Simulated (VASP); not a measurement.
# Hf8CuO16 (a cell with a defect) in VASP: single point with PBE

Aim: the single point of Hf8CuO16 (a cell with a defect) with PBE.

Program: VASP 6.6.1. These are calculated values, not measurements. Logs are shortened: lines on timing, memory, paths and dates and some standing lists are left out, and cuts for length are marked.

## Step 1: The cell of the first run

The cell holds a defect, 25 atoms: a = 7.471 Å, b = 6.784 Å, c = 7.336 Å, α = 63.75°, β = 65.72°, γ = 61.72°.

## Step 2: Single point, PBE

The input, INCAR:

```
SYSTEM = Hf8CuO16
PREC = Accurate
ENCUT = 520
EDIFF = 1E-6
ISMEAR = -1
SIGMA = 0.01
LREAL = .FALSE.
LASPH = .TRUE.
NELM = 120
ALGO = Normal
ISIF = 2
LWAVE = .FALSE.
LCHARG = .FALSE.
GGA = PE
NELECT = 186.0
NBANDS = 112
GGA_COMPAT = .FALSE.
```

The input, KPOINTS:

```
Automatic mesh
0
G
  1 1 1
  0 0 0
```

The input, POSCAR:

```
Hf8CuO16
1.0
   -0.8929106200      5.2124939800      5.2775973300
    4.2687115500      0.0000000000      5.2725637200
    5.1616221700      5.2124939800     -0.0050336100
Hf O Cu
8 16 1
Direct
    0.4495143649      0.2673262848      0.0072875056
    0.9214433354      0.7708549059      0.5299371418
    0.0171455018      0.7806349504      0.9435717709
    0.5173066826      0.2811805031      0.4405359584
    0.0518836883      0.2383196708      0.4878934339
    0.5798977190      0.7348717679      0.9662797981
    0.4844235893      0.7252731881      0.5518385188
    0.9833684619      0.2247276175      0.0551198358
    0.1344889040      0.8474910934      0.6031601014
    0.6398349082      0.3469467083      0.1010467149
    0.1096783755      0.4128085995      0.1334919773
    0.5973998360      0.9238767667      0.6341177493
    0.3673291371      0.6577613394      0.8921723655
    0.8617829049      0.1582835174      0.3947641579
    0.3916909014      0.0927823031      0.3618597051
    0.9039096660      0.5817513739      0.8610972646
    0.3086075614      0.0234151129      0.0451200414
    0.7943102910      0.5234725994      0.5688774704
    0.0596173100      0.1206216305      0.8012915021
    0.5759531912      0.6222481613      0.2904683370
    0.1930016980      0.4823672891      0.4502761672
    0.7072770982      0.9825659016      0.9259856034
    0.4421189284      0.3848362267      0.6941743744
    0.9259337675      0.8835960541      0.2046398164
    0.2505796024      0.7529413447      0.2482230840
```

Potentials or basis: VASP PAW PBE potentials, release 64 (Hf_pv, O, Cu).

Command:

```bash
cat potpaw_PBE.64/Hf_pv/POTCAR potpaw_PBE.64/O/POTCAR potpaw_PBE.64/Cu/POTCAR > POTCAR
mpirun -np 1 vasp_gam > vasp.out
```

OUTCAR:

```text
SYSTEM = Hf8CuO16
   PREC = Accurate
   ENCUT = 520
   EDIFF = 1E-6
   ISMEAR = -1
   LREAL = .FALSE.
   LASPH = .TRUE.
   NELM = 120
   ISIF = 2
   GGA = PE
   NELECT = 186.0

 ion  position               nearest neighbor table
   1  0.450  0.267  0.007-  22 2.08  23 2.09  10 2.16  11 2.19  17 2.22  13 2.24  15 2.28   6 3.39
                             7 3.43   3 3.45   4 3.46   8 3.49   5 3.55   6 3.60
   2  0.921  0.771  0.530-  12 2.08  21 2.14  24 2.15  18 2.16  16 2.17   9 2.20  14 2.24  25 2.47
                             6 3.16   4 3.35   7 3.36   5 3.39   3 3.42   8 3.52   5 3.59
   3  0.017  0.781  0.944-  24 2.07  22 2.08  11 2.17   9 2.19  19 2.19  13 2.25  16 2.26  25 3.25
                             8 3.33   6 3.36   2 3.42   5 3.43   1 3.45   7 3.47   8 3.60
   4  0.517  0.281  0.441-  23 2.05  12 2.13  21 2.13  10 2.18  14 2.22  20 2.25  15 2.25  25 2.91
                             7 3.33   2 3.35   8 3.44   1 3.46   5 3.49   6 3.51   7 3.60
   5  0.052  0.238  0.488-  18 2.08  19 2.09  14 2.15  15 2.19  21 2.22   9 2.24  11 2.28   2 3.39
                             3 3.43   7 3.45   8 3.46   4 3.49   1 3.55   2 3.59
   6  0.580  0.735  0.966-  16 2.08  17 2.13  20 2.14  22 2.16  12 2.18  13 2.20  10 2.25  25 2.47
                             2 3.16   8 3.35   3 3.36   1 3.39   7 3.43   4 3.51   1 3.60
   7  0.484  0.725  0.552-  20 2.07  18 2.08  15 2.17  13 2.19  23 2.19   9 2.25  12 2.26  25 3.25
                             4 3.33   2 3.36   1 3.43   6 3.43   5 3.45   3 3.47   4 3.60
   8  0.983  0.225  0.055-  19 2.05  16 2.13  17 2.14  14 2.18  10 2.22  24 2.25  11 2.26  25 2.91
                             3 3.33   6 3.35   4 3.44   5 3.46   1 3.49   2 3.52   3 3.60
   9  0.134  0.847  0.603-   3 2.19   2 2.20   5 2.24   7 2.25
  10  0.640  0.347  0.101-   1 2.16   4 2.18   8 2.22   6 2.25
  11  0.110  0.413  0.133-   3 2.17   1 2.19   8 2.26   5 2.28
  12  0.597  0.924  0.634-   2 2.08   4 2.13   6 2.18   7 2.26
  13  0.367  0.658  0.892-   7 2.19   6 2.20   1 2.24   3 2.25
  14  0.862  0.158  0.395-   5 2.15   8 2.18   4 2.22   2 2.24
  15  0.392  0.093  0.362-   7 2.17   5 2.19   4 2.25   1 2.28
  16  0.904  0.582  0.861-   6 2.08   8 2.13   2 2.17   3 2.26
  17  0.309  0.023  0.045-  25 1.89   6 2.13   8 2.14   1 2.22
  18  0.794  0.523  0.569-   7 2.08   5 2.08   2 2.16
  19  0.060  0.121  0.801-   8 2.05   5 2.09   3 2.19
  20  0.576  0.622  0.290-   7 2.07   6 2.14   4 2.25  25 2.26
  21  0.193  0.482  0.450-  25 1.89   4 2.13   2 2.14   5 2.22
  22  0.707  0.983  0.926-   3 2.08   1 2.08   6 2.16
  23  0.442  0.385  0.694-   4 2.05   1 2.09   7 2.19
  24  0.926  0.884  0.205-   3 2.07   2 2.15   8 2.25  25 2.26
  25  0.251  0.753  0.248-  21 1.89  17 1.89  24 2.26  20 2.26   2 2.47   6 2.47   4 2.91   8 2.91
                             7 3.25   3 3.25

  LATTYP: Found a base centered monoclinic cell.
 ALAT       =    10.3232492488
 B/A-ratio  =     1.0098552993
 C/A-ratio  =     0.6571515129
 COS(beta)  =    -0.6284796796

  Lattice vectors:

 A1 = (  -5.1616221700,   5.2124939800,   0.0050336100)
 A2 = (  -5.1616221700,  -5.2124939800,   0.0050336100)
 A3 = (   4.2687115500,   0.0000000000,   5.2725637200)

Analysis of symmetry for initial positions (statically):
=====================================================================
 Subroutine PRICEL returns:
 Original cell was already a primitive cell.

 Routine SETGRP: Setting up the symmetry group for a
 base centered monoclinic supercell.

 Subroutine GETGRP returns: Found  1 space group operations
 (whereof  1 operations were pure point group operations)
 out of a pool of  4 trial point group operations.

The static configuration has the point symmetry C_1 .

Analysis of symmetry for dynamics (positions and initial velocities):
=====================================================================
 Subroutine PRICEL returns:
 Original cell was already a primitive cell.

 Routine SETGRP: Setting up the symmetry group for a
 base centered monoclinic supercell.

 Subroutine GETGRP returns: Found  1 space group operations
 (whereof  1 operations were pure point group operations)
 out of a pool of  4 trial point group operations.

The dynamic configuration has the point symmetry C_1 .

 Subroutine INISYM returns: Found  1 space group operations
 (whereof  1 operations are pure point group operations),
 and found     1 'primitive' translations

----------------------------------------------------------------------------------------

                                     Primitive cell

  volume of cell :     283.9399

  direct lattice vectors                    reciprocal lattice vectors
    -0.892910620  5.212493980  5.277597330    -0.096792351  0.095923372  0.078363895
     4.268711550  0.000000000  5.272563720     0.096977163 -0.095923372  0.111147536
     5.161622170  5.212493980 -0.005033610     0.096792351  0.095923372 -0.078363895

  length of vectors
     7.471306207  6.783938862  7.335697803     0.157197177  0.175953511  0.157197177

  position of ions in fractional coordinates (direct lattice)
     0.449514365  0.267326285  0.007287506
     0.921443335  0.770854906  0.529937142
     0.017145502  0.780634950  0.943571771
     0.517306683  0.281180503  0.440535958
     0.051883688  0.238319671  0.487893434
     0.579897719  0.734871768  0.966279798
[... 17 lines left out ...]
     0.925933767  0.883596054  0.204639816
     0.250579602  0.752941345  0.248223084

  ion indices of the primitive-cell ions
   primitive index   ion index
                 1           1
                 2           2
                 3           3
                 4           4
                 5           5
                 6           6
[... 17 lines left out ...]
                24          24
                25          25

----------------------------------------------------------------------------------------

 KPOINTS: Automatic mesh

Automatic generation of k-mesh.
 Grid dimensions read from file:
 generate k-points for:    1    1    1

 Generating k-lattice:

  Cartesian coordinates                     Fractional coordinates (reciprocal lattice)
    -0.096792351  0.095923372  0.078363895     1.000000000  0.000000000  0.000000000
     0.096977163 -0.095923372  0.111147536     0.000000000  1.000000000 -0.000000000
     0.096792351  0.095923372 -0.078363895     0.000000000 -0.000000000  1.000000000

  Length of vectors
     0.157197177  0.175953511  0.157197177

  Shift w.r.t. Gamma in fractional coordinates (k-lattice)
     0.000000000  0.000000000  0.000000000

 Subroutine IBZKPT returns following result:
 ===========================================

 Found      1 irreducible k-points:

 Following reciprocal coordinates:
            Coordinates               Weight
  0.000000  0.000000  0.000000      1.000000
   k-points           NKPTS =      1   k-points in BZ     NKDIM =      1   number of bands    NBANDS=    112
   number of dos      NEDOS =    301   number of ions     NIONS =     25
   total plane-waves  NPLWV = 156800
   dimension x,y,z NGX =    56 NGY =   50 NGZ =   56
   dimension x,y,z NGXF=   112 NGYF=  100 NGZF=  112
   ions per type =               8  16   1
   NGX,Y,Z   is equivalent  to a cutoff of  12.46, 12.25, 12.69 a.u.
   NGXF,Y,Z  is equivalent  to a cutoff of  24.92, 24.51, 25.38 a.u.
 SYSTEM =  Hf8CuO16
   PREC   = accura    normal or accurate (medium, high low for compatibility)
   ISTART =      0    job   : 0-new  1-cont  2-samecut
   ICHARG =      2    charge: 1-file 2-atom 10-const
   ISPIN  =      1    spin polarized calculation?
   LNONCOLLINEAR =      F non collinear calculations
   LSORBIT =      F    spin-orbit coupling
   LASPH  =      T    aspherical Exc in radial PAW
   ENCUT  =  520.0 eV  38.22 Ry    6.18 a.u.  13.89 12.61 13.64*2*pi/ulx,y,z
   NELM   =    120;   NELMIN=  2; NELMDL= -5     # of ELM steps
   EDIFF  = 0.1E-05   stopping-criterion for ELM
   LREAL  =      F    real-space projection
   EDIFFG = 0.1E-04   stopping-criterion for IOM
   NSW    =      0    number of steps for IOM
   IBRION =     -1    ionic relax: 0-MD 1-quasi-New 2-CG
   NFREE  =      0    steps in history (QN), initial steepest desc. (CG)
   ISIF   =      2    stress and relaxation
   ISYM   =      2    0-nonsym 1-usesym 2-fastsym
   POTIM  = 0.5000    time-step for ionic-motion
   TEBEG  =    0.0;   TEEND  =   0.0 temperature during run
   PSTRESS=    0.0 pullay stress
   NELECT =     186.0000    total number of electrons
   NUPDOWN=      -1.0000    fix difference up-down
   EMIN   =  10.00;   EMAX   =-10.00  energy-range for DOS
   EFERMI =   0.00;   METHOD = LEGACY
   ISMEAR =    -1;   SIGMA  =   0.01  broadening in eV -4-tet -1-fermi 0-gaus
   EFERMI_NEDOS =   21; number of points for ismear=-14 and -15
   IALGO  =     38    algorithm
   IMIX   =      4    mixing-type and parameters
     AMIX     =   0.40;   BMIX     =  1.00
     AMIX_MAG =   1.60;   BMIX_MAG =  1.00
  volume/ion in A,a.u.               =      11.36        76.64
  Fermi-wavevector in a.u.,A,eV,Ry     =   1.421795  2.686803 27.504196  2.021501
  Thomas-Fermi vector in A             =   2.542567
   LORBIT       =      0    0 simple, 1 ext, 2 COOP (PROOUT), +10 PAW based schemes
   GGA     = PE    functional components
   LHFCALC =     F    Hartree Fock is set to
   AEXX    =    0.0000 exact exchange contribution
   IVDW    =     0    specifies the selected vdW correction
   LEPSILON=     F    determine dielectric tensor
   LRPA    =     F    only Hartree local field effects (RPA)
 non-spin polarized calculation
  energy-cutoff  :      520.00
  volume of cell :      283.94
 maximum number of plane-waves:      3825
 NGX is ok and might be reduce to    54
   NGX = 27   NGY = 25   NGZ = 27

 number of electron     186.0000004 magnetization

 Free energy of the ion-electron system (eV)
  ---------------------------------------------------
  ext. energy  EPLUGINS =         0.00000000
  ---------------------------------------------------
  free energy    TOTEN  =      -249.28399510 eV

  energy without entropy =     -249.28399510  energy(sigma->0) =     -249.28399510

 E-fermi :   5.2830     XC(G=0): -11.5684

 val. band max:        4.9530685137   @ k =   0.0000   0.0000   0.0000
 cond. band min:       7.5578384931   @ k =   0.0000   0.0000   0.0000
 fundamental gap:      2.6047699794
 Fermi energy:         5.2830223123

 k-point     1 :       0.0000    0.0000    0.0000
  band No.  band energies     occupation
      1     -26.3993      2.00000
      2     -26.2995      2.00000
      3     -26.2309      2.00000
      4     -26.2223      2.00000
      5     -26.1766      2.00000
      6     -26.1651      2.00000
[... 97 lines left out ...]
    104       8.7664      0.00000
    105       8.9432      0.00000
 [bands above 105 left out]

------------------------ aborting loop because EDIFF is reached ----------------------------------------

  FORCE on cell =-STRESS in cart. coord.  units (eV):
  Direction    XX          YY          ZZ          XY          YZ          ZX
  --------------------------------------------------------------------------------------
  -------------------------------------------------------------------------------------
  Total       -8.9862054     -5.4412139    -14.0656526     -3.0583811      1.6131781     -4.1438140
  in kB      -50.7061409    -30.7029440    -79.3677567    -17.2574180      9.1026224    -23.3821514
  external PRESSURE =     -53.5922805 kB  Pullay stress =       0.0000000 kB

 VOLUME and BASIS-vectors are now :
 -----------------------------------------------------------------------------
  energy-cutoff  :      520.00
  volume of cell :      283.94
      direct lattice vectors                 reciprocal lattice vectors
    -0.892910620  5.212493980  5.277597330    -0.096792351  0.095923372  0.078363895
     4.268711550  0.000000000  5.272563720     0.096977163 -0.095923372  0.111147536
     5.161622170  5.212493980 -0.005033610     0.096792351  0.095923372 -0.078363895

 POSITION                                       TOTAL-FORCE (eV/Angst)
 -----------------------------------------------------------------------------------
      0.77738      2.38108      3.78181        -0.022564     -0.025272     -0.015842
      5.20313      7.56531      8.92472        -0.024785     -0.056101     -0.070258
      8.18736      5.00773      4.20169         0.018855     -0.058961      0.038844
      3.01225      4.99275      4.21046        -0.009197      0.040775      0.049278
      3.48931      2.81359      1.52792         0.042462      0.027702      0.029597
      7.60673      8.05944      6.93026         0.004707     -0.010415      0.060045
[... 17 lines left out ...]
      4.00131      5.89311      9.54449        -0.040006      0.033657      0.049485
      4.27158      2.60001      5.29114        -0.003700     -0.013262      0.035755
 -----------------------------------------------------------------------------------
    total drift:                                0.000618     -0.000572      0.001415

  FREE ENERGIE OF THE ION-ELECTRON SYSTEM (eV)
  ---------------------------------------------------
  free  energy   TOTEN  =      -249.2839950999 eV

  energy  without entropy=     -249.2839950999  energy(sigma->0) =     -249.28399510
```

It took 3.4 min on 1 thread of Intel Xeon 8481C, shared host; peak memory 0.38 GiB.

What came out:

| Property | Result |
| --- | --- |
| Free energy | -249.2840 eV |
| Largest force | 0.143 eV/Å |

Forces on the atoms (eV/Å):
```
Hf  -0.023 -0.025 -0.016
Hf  -0.025 -0.056 -0.070
Hf   0.019 -0.059  0.039
Hf  -0.009  0.041  0.049
Hf   0.042  0.028  0.030
Hf   0.005 -0.010  0.060
Hf  -0.017  0.085 -0.036
Hf  -0.027  0.005 -0.037
O    0.061  0.015  0.005
O    0.050  0.000 -0.015
O   -0.039  0.002  0.022
O   -0.067  0.042  0.027
O   -0.046 -0.011 -0.001
O   -0.040 -0.015  0.016
O    0.052 -0.008 -0.025
O    0.084 -0.031 -0.023
O    0.002 -0.047  0.093
O   -0.023 -0.026  0.051
O    0.020 -0.036 -0.050
O    0.045 -0.023 -0.063
O    0.003  0.049 -0.134
O    0.005  0.049 -0.062
O   -0.026  0.011  0.053
O   -0.040  0.034  0.049
Cu  -0.004 -0.013  0.036
```

Caveat: the k points lie up to 1.11 Å⁻¹ apart, too coarse for converged energies, forces and pressures; the cell carries a net charge on a neutralising background, which shifts energy and pressure; the cell is charged against a uniform background, so pressure and absolute levels hang on convention; spin-orbit coupling is left out, which moves the levels of the heavy elements.
